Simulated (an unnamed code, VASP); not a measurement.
## Ta27BN27 in two plane-wave programs

Wanted: the spread between two codes on one cell, functional and k mesh. The structure shown is the end of the VASP relaxation below.

Program: the unnamed code. Level of theory: plane waves, with VASP 6.6.1 beside it; single point at PBEsol. Results are calculated unless marked as measured.

## Step 1: Set-up

The cell holds 55 atoms: 27 Ta, 27 N and 1 B. Cell: a = 8.775 Å, b = 8.775 Å, c = 8.606 Å, α = 90.0°, β = 90.0°, γ = 120.0°. It derives from TaN. Nearest the centre at fractional (0.083, 0.208, 0.167): B55 at 1.44 Å, Ta4 at 1.66 Å, Ta1 at 1.66 Å, Ta13 at 1.96 Å, N46 at 2.03 Å, N47 at 2.08 Å, N31 at 2.26 Å, N28 at 2.26 Å.

As a file:

```xyz
55
Lattice="8.7749 0.0000 0.0000 -4.3874 7.5993 0.0000 0.0000 0.0000 8.6057" Properties=species:S:1:pos:R:3 pbc="T T T"
Ta    4.3848    7.5370    1.4910
Ta    4.3852    7.5976    4.3102
Ta    4.3853    7.5358    7.1287
Ta    7.2565    2.5606    1.4907
Ta    7.3092    2.5304    4.3101
Ta    7.2560    2.5615    7.1283
Ta    5.8501    5.0657    1.4441
Ta    5.8485    5.0650    4.3115
Ta    5.8498    5.0652    7.1767
Ta   -1.4593    7.5931    1.4504
Ta   -1.4639    7.5961    4.3117
Ta   -1.4597    7.5928    7.1708
Ta    1.5137    2.5610    1.4913
Ta    1.4596    2.5297    4.3104
Ta    1.5131    2.5608    7.1283
Ta   -0.0023    5.0688    1.4504
Ta   -0.0022    5.0626    4.3114
Ta   -0.0029    5.0687    7.1701
Ta    1.4551    7.5932    1.4499
Ta    1.4598    7.5960    4.3113
Ta    1.4550    7.5932    7.1702
Ta    4.3849    2.5272    1.4446
Ta    4.3845    2.5292    4.3111
Ta    4.3845    2.5270    7.1759
Ta    2.9204    5.0652    1.4445
Ta    2.9213    5.0644    4.3111
Ta    2.9194    5.0651    7.1765
N     1.4221    0.8642    0.0073
N     1.4659    0.8391    2.8892
N     1.4659    0.8389    5.7311
N    -0.0026    3.3317    0.0068
N    -0.0024    3.3791    2.8890
N    -0.0029    3.3790    5.7303
N    -1.4594    5.9097    0.0084
N    -1.4584    5.9109    2.8784
N    -1.4592    5.9101    5.7441
N     4.3855    0.8353    0.0079
N     4.3859    0.8347    2.8780
N     4.3852    0.8349    5.7437
N     2.9211    3.3736    0.0073
N     2.9355    3.3826    2.8864
N     2.9343    3.3822    5.7343
N     1.4553    5.9099    0.0077
N     1.4549    5.9106    2.8779
N     1.4547    5.9105    5.7434
N     7.3469    0.8642    0.0063
N     7.3052    0.8393    2.8885
N     7.3054    0.8396    5.7301
N     5.8478    3.3744    0.0068
N     5.8344    3.3828    2.8864
N     5.8344    3.3824    5.7342
N     4.3851    5.9104    0.0071
N     4.3853    5.8945    2.8866
N     4.3851    5.8950    5.7344
B    -0.0023    1.6873    0.0060
```

## Step 2: VASP: relaxation, PBEsol

This run makes the geometry at which the two programs are then compared.

Lines of VASP's logs that name or quote its potential files are left out.

INCAR

```
SYSTEM = Ta27BN27
PREC = Normal
ENCUT = 400
EDIFF = 1E-05
NELM = 120
ISMEAR = 1
SIGMA = 0.15
LREAL = Auto
ALGO = Fast
GGA = PS
NBANDS = 180
LASPH = .TRUE.
LORBIT = 11
LWAVE = .FALSE.
LCHARG = .FALSE.
KPAR = 6
IBRION = 2
NSW = 60
ISIF = 2
EDIFFG = -0.05
POTIM = 0.4
MAXMIX = 40
ISYM = 0
```

POSCAR

```
Ta27BN27
1.0
    8.7748913127      0.0000000000      0.0000000000
   -4.3874456565      7.5992787924      0.0000000000
    0.0000000000      0.0000000000      8.6056588398
Ta N B
27 27 1
Direct
    0.0018688451      0.0021623582      0.1674346197
   -0.0017788249      0.0023827416      0.5010373978
   -0.0004591385      0.0015294033      0.8341806186
    0.0007077970      0.3334081358      0.1679372562
   -0.0018929242      0.3329045822      0.4988795296
    0.0014171794      0.3334378751      0.8326536486
   -0.0021205926      0.6659897808      0.1666855896
    0.0010747146      0.6700724210      0.5023396798
   -0.0086651439      0.6616951074      0.8329271538
    0.3326521999      0.0005622718      0.1671717342
    0.3366970519     -0.0029266482      0.4991224263
    0.3388402864      0.0017020115      0.8348743272
    0.3299930685      0.3289958818      0.1670558635
    0.3319667114      0.3301031529      0.4984121456
    0.3319259169      0.3308469089      0.8331049488
    0.3335977896      0.6667603236      0.1654900185
    0.3358593214      0.6690120655      0.5007456682
    0.3324311897      0.6685922502      0.8321679605
    0.6672600960     -0.0028207609      0.1687919362
    0.6649776909     -0.0032864932      0.4992704813
    0.6671489483      0.0007179401      0.8310506769
    0.6644053444      0.3338586056      0.1655819162
    0.6682029009      0.3353322586      0.4961681322
    0.6688580064      0.3365563943      0.8326418654
    0.6658085218      0.6686464436      0.1672556896
    0.6682543164      0.6657581181      0.4965561770
    0.6658292551      0.6654933234      0.8351352263
    0.2205174982      0.1068189953     -0.0027776213
    0.2251310937      0.1129001362      0.3318453743
    0.2228061684      0.1122837844      0.6677552628
    0.2245568933      0.4451194706     -0.0002203860
    0.2230215149      0.4472229786      0.3281022306
    0.2219496201      0.4445312950      0.6633540814
    0.2221237511      0.7760637177      0.0020043667
    0.2228165172      0.7795388745      0.3361659894
    0.2219426330      0.7754730298      0.6631473112
    0.5594054712      0.1108182091     -0.0016002609
    0.5556324698      0.1106073493      0.3353137564
    0.5556509790      0.1111472976      0.6650059462
    0.5552653295      0.4417234843      0.0015475618
    0.5570226042      0.4404317319      0.3276016879
    0.5603143798      0.4511500750      0.6643404651
    0.5534799643      0.7793278431     -0.0019538808
    0.5539441141      0.7768615923      0.3345697339
    0.5549974481      0.7785091178      0.6662563942
    0.8865428248      0.1102693832     -0.0022087784
    0.8874248264      0.1081532877      0.3307933898
    0.8921396548      0.1109711393      0.6665413956
    0.8895009865      0.4433368209     -0.0005311281
    0.8902295359      0.4451877145      0.3306390672
    0.8900113070      0.4428905208      0.6642122841
    0.8863225744      0.7767499294      0.0037819307
    0.8864202178      0.7781990701      0.3283649180
    0.8900690699      0.7801452825      0.6661166488
    0.0822035371      0.2089426308      0.0849605225
```

KPOINTS

```
Automatic mesh
0
Gamma
3 3 2
0 0 0
```

Potentials, in the order of the species: Ta, N and B (PBE family, release 64).

Command:

```bash
mpirun -np 6 vasp_std
```

Numbers of over 12 decimals in the logs are rounded to 6 here.

Log:

```text
[banner, memory and clock lines left out]
running    6 mpi-ranks, on    1 nodes
[...]
|                                                                             |
|           W    W    AA    RRRRR   N    N  II  N    N   GGGG   !!!           |
|           W    W   A  A   R    R  NN   N  II  NN   N  G    G  !!!           |
|           W    W  A    A  R    R  N N  N  II  N N  N  G       !!!           |
|           W WW W  AAAAAA  RRRRR   N  N N  II  N  N N  G  GGG   !            |
|           WW  WW  A    A  R   R   N   NN  II  N   NN  G    G                |
|           W    W  A    A  R    R  N    N  II  N    N   GGGG   !!!           |
|                                                                             |
|     For optimal performance we recommend to set                             |
|       NCORE = 2 up to number-of-cores-per-socket                            |
|     NCORE specifies how many cores store one orbital (NPAR=cpu/NCORE).      |
|     This setting can greatly improve the performance of VASP for DFT.       |
[...]
RMM:  15    -0.640600129555E+03   -0.36932E-04   -0.63921E-04  3670   0.392E-02    0.322E-02
RMM:  16    -0.640600110990E+03    0.18564E-04   -0.91710E-05  3501   0.185E-02    0.195E-02
RMM:  17    -0.640600107510E+03    0.34808E-05   -0.51287E-05  3085   0.117E-02
   1 F= -.64060011E+03 E0= -.64059609E+03  d E =-.640600E+03
[... from here on, the cycles between the ionic steps are left out ...]
   7 F= -.64680700E+03 E0= -.64680803E+03  d E =-.733809E+00
   8 F= -.64704037E+03 E0= -.64704139E+03  d E =-.233370E+00
   9 F= -.64705528E+03 E0= -.64705630E+03  d E =-.248280E+00
  10 F= -.64712173E+03 E0= -.64712205E+03  d E =-.664458E-01
  11 F= -.64712174E+03 E0= -.64712205E+03  d E =-.664536E-01
  12 F= -.64714277E+03 E0= -.64714260E+03  d E =-.210395E-01
  13 F= -.64714428E+03 E0= -.64714398E+03  d E =-.225416E-01
  14 F= -.64715585E+03 E0= -.64715533E+03  d E =-.115729E-01
  15 F= -.64715597E+03 E0= -.64715543E+03  d E =-.116953E-01
  16 F= -.64715975E+03 E0= -.64715919E+03  d E =-.377780E-02
  17 F= -.64715975E+03 E0= -.64715920E+03  d E =-.377980E-02
  18 F= -.64716066E+03 E0= -.64716010E+03  d E =-.904472E-03
 trial-energy change:   -0.000904  1 .order   -0.000897   -0.001910    0.000116
 step:   1.0880(harm=  1.0880)  dis= 0.00296  next Energy=  -647.160652 (dE=-0.900E-03)
 reached required accuracy - stopping structural energy minimisation
```

Hardware: 6 MPI ranks of Intel Xeon Platinum 8124M at 3.00GHz (Skylake/Cascade Lake), shared host.

OUTCAR, selected parts (step 2):

```text
  Total       -2.2935471     -2.3323268      6.5887028      0.0156549     -0.0532876     -0.0309738
  in kB       -6.4035382     -6.5118103     18.3955277      0.0437081     -0.1487780     -0.0864783
  external PRESSURE =       1.8267264 kB  Pullay stress =       0.0000000 kB

 POSITION                                       TOTAL-FORCE (eV/Angst)
 -----------------------------------------------------------------------------------
      4.38475      7.53699      1.49102         0.004872     -0.006984      0.001348
      4.38519      7.59763      4.31023        -0.003109     -0.008332     -0.001073
      4.38527      7.53577      7.12867        -0.001794      0.005914      0.010005
      7.25650      2.56064      1.49074         0.009036      0.004449      0.003850
      7.30920      2.53040      4.31009         0.010364     -0.003895     -0.005575
      7.25602      2.56151      7.12831         0.013117     -0.009409      0.013152
      5.85012      5.06573      1.44412         0.001518     -0.010084      0.040838
      5.84848      5.06500      4.31152         0.003674     -0.013242     -0.024390
      5.84979      5.06523      7.17665        -0.000545     -0.001147      0.004239
     -1.45926      7.59309      1.45037        -0.000474      0.002405      0.017139
     -1.46388      7.59613      4.31168        -0.004649      0.001045     -0.037512
     -1.45969      7.59278      7.17077         0.004212      0.005373      0.001191
      1.51369      2.56102      1.49125        -0.013031     -0.007838      0.002796
      1.45958      2.52966      4.31040         0.003788      0.008837     -0.007887
[...]
-----------------------------------------------------------------------------------
    total drift:                               -0.043945      0.006009      0.110362

  FREE ENERGIE OF THE ION-ELECTRON SYSTEM (eV)
  ---------------------------------------------------
  free  energy   TOTEN  =      -647.1606562007 eV

  energy  without entropy=     -647.1589773371  energy(sigma->0) =     -647.16009658

 reached required accuracy - stopping structural energy minimisation

[... 1 further part left out ...]
```

This run has no spin polarisation. Its electron count is odd, so without a moment it is a metal by construction. The PAW data sets were made with PBE, which is usual practice but a small mismatch for other functionals. The data set Ta keeps the semicore shell frozen, which is cheaper and a little less accurate.

(Continued in part 2 of 2.)

[Lines on the potential files, build, host, timing and source positions are cut from VASP's logs without a mark.]

[Logs are printed without paths, hosts, clocks, repeated set-up lines and the standing remarks that a program may print on its own settings, such as how far it seeks lower states.]

[Hosts, paths, dates, database ids (printed as entryN), source tags and the programs' standing remarks are cut or masked in the printed files.]
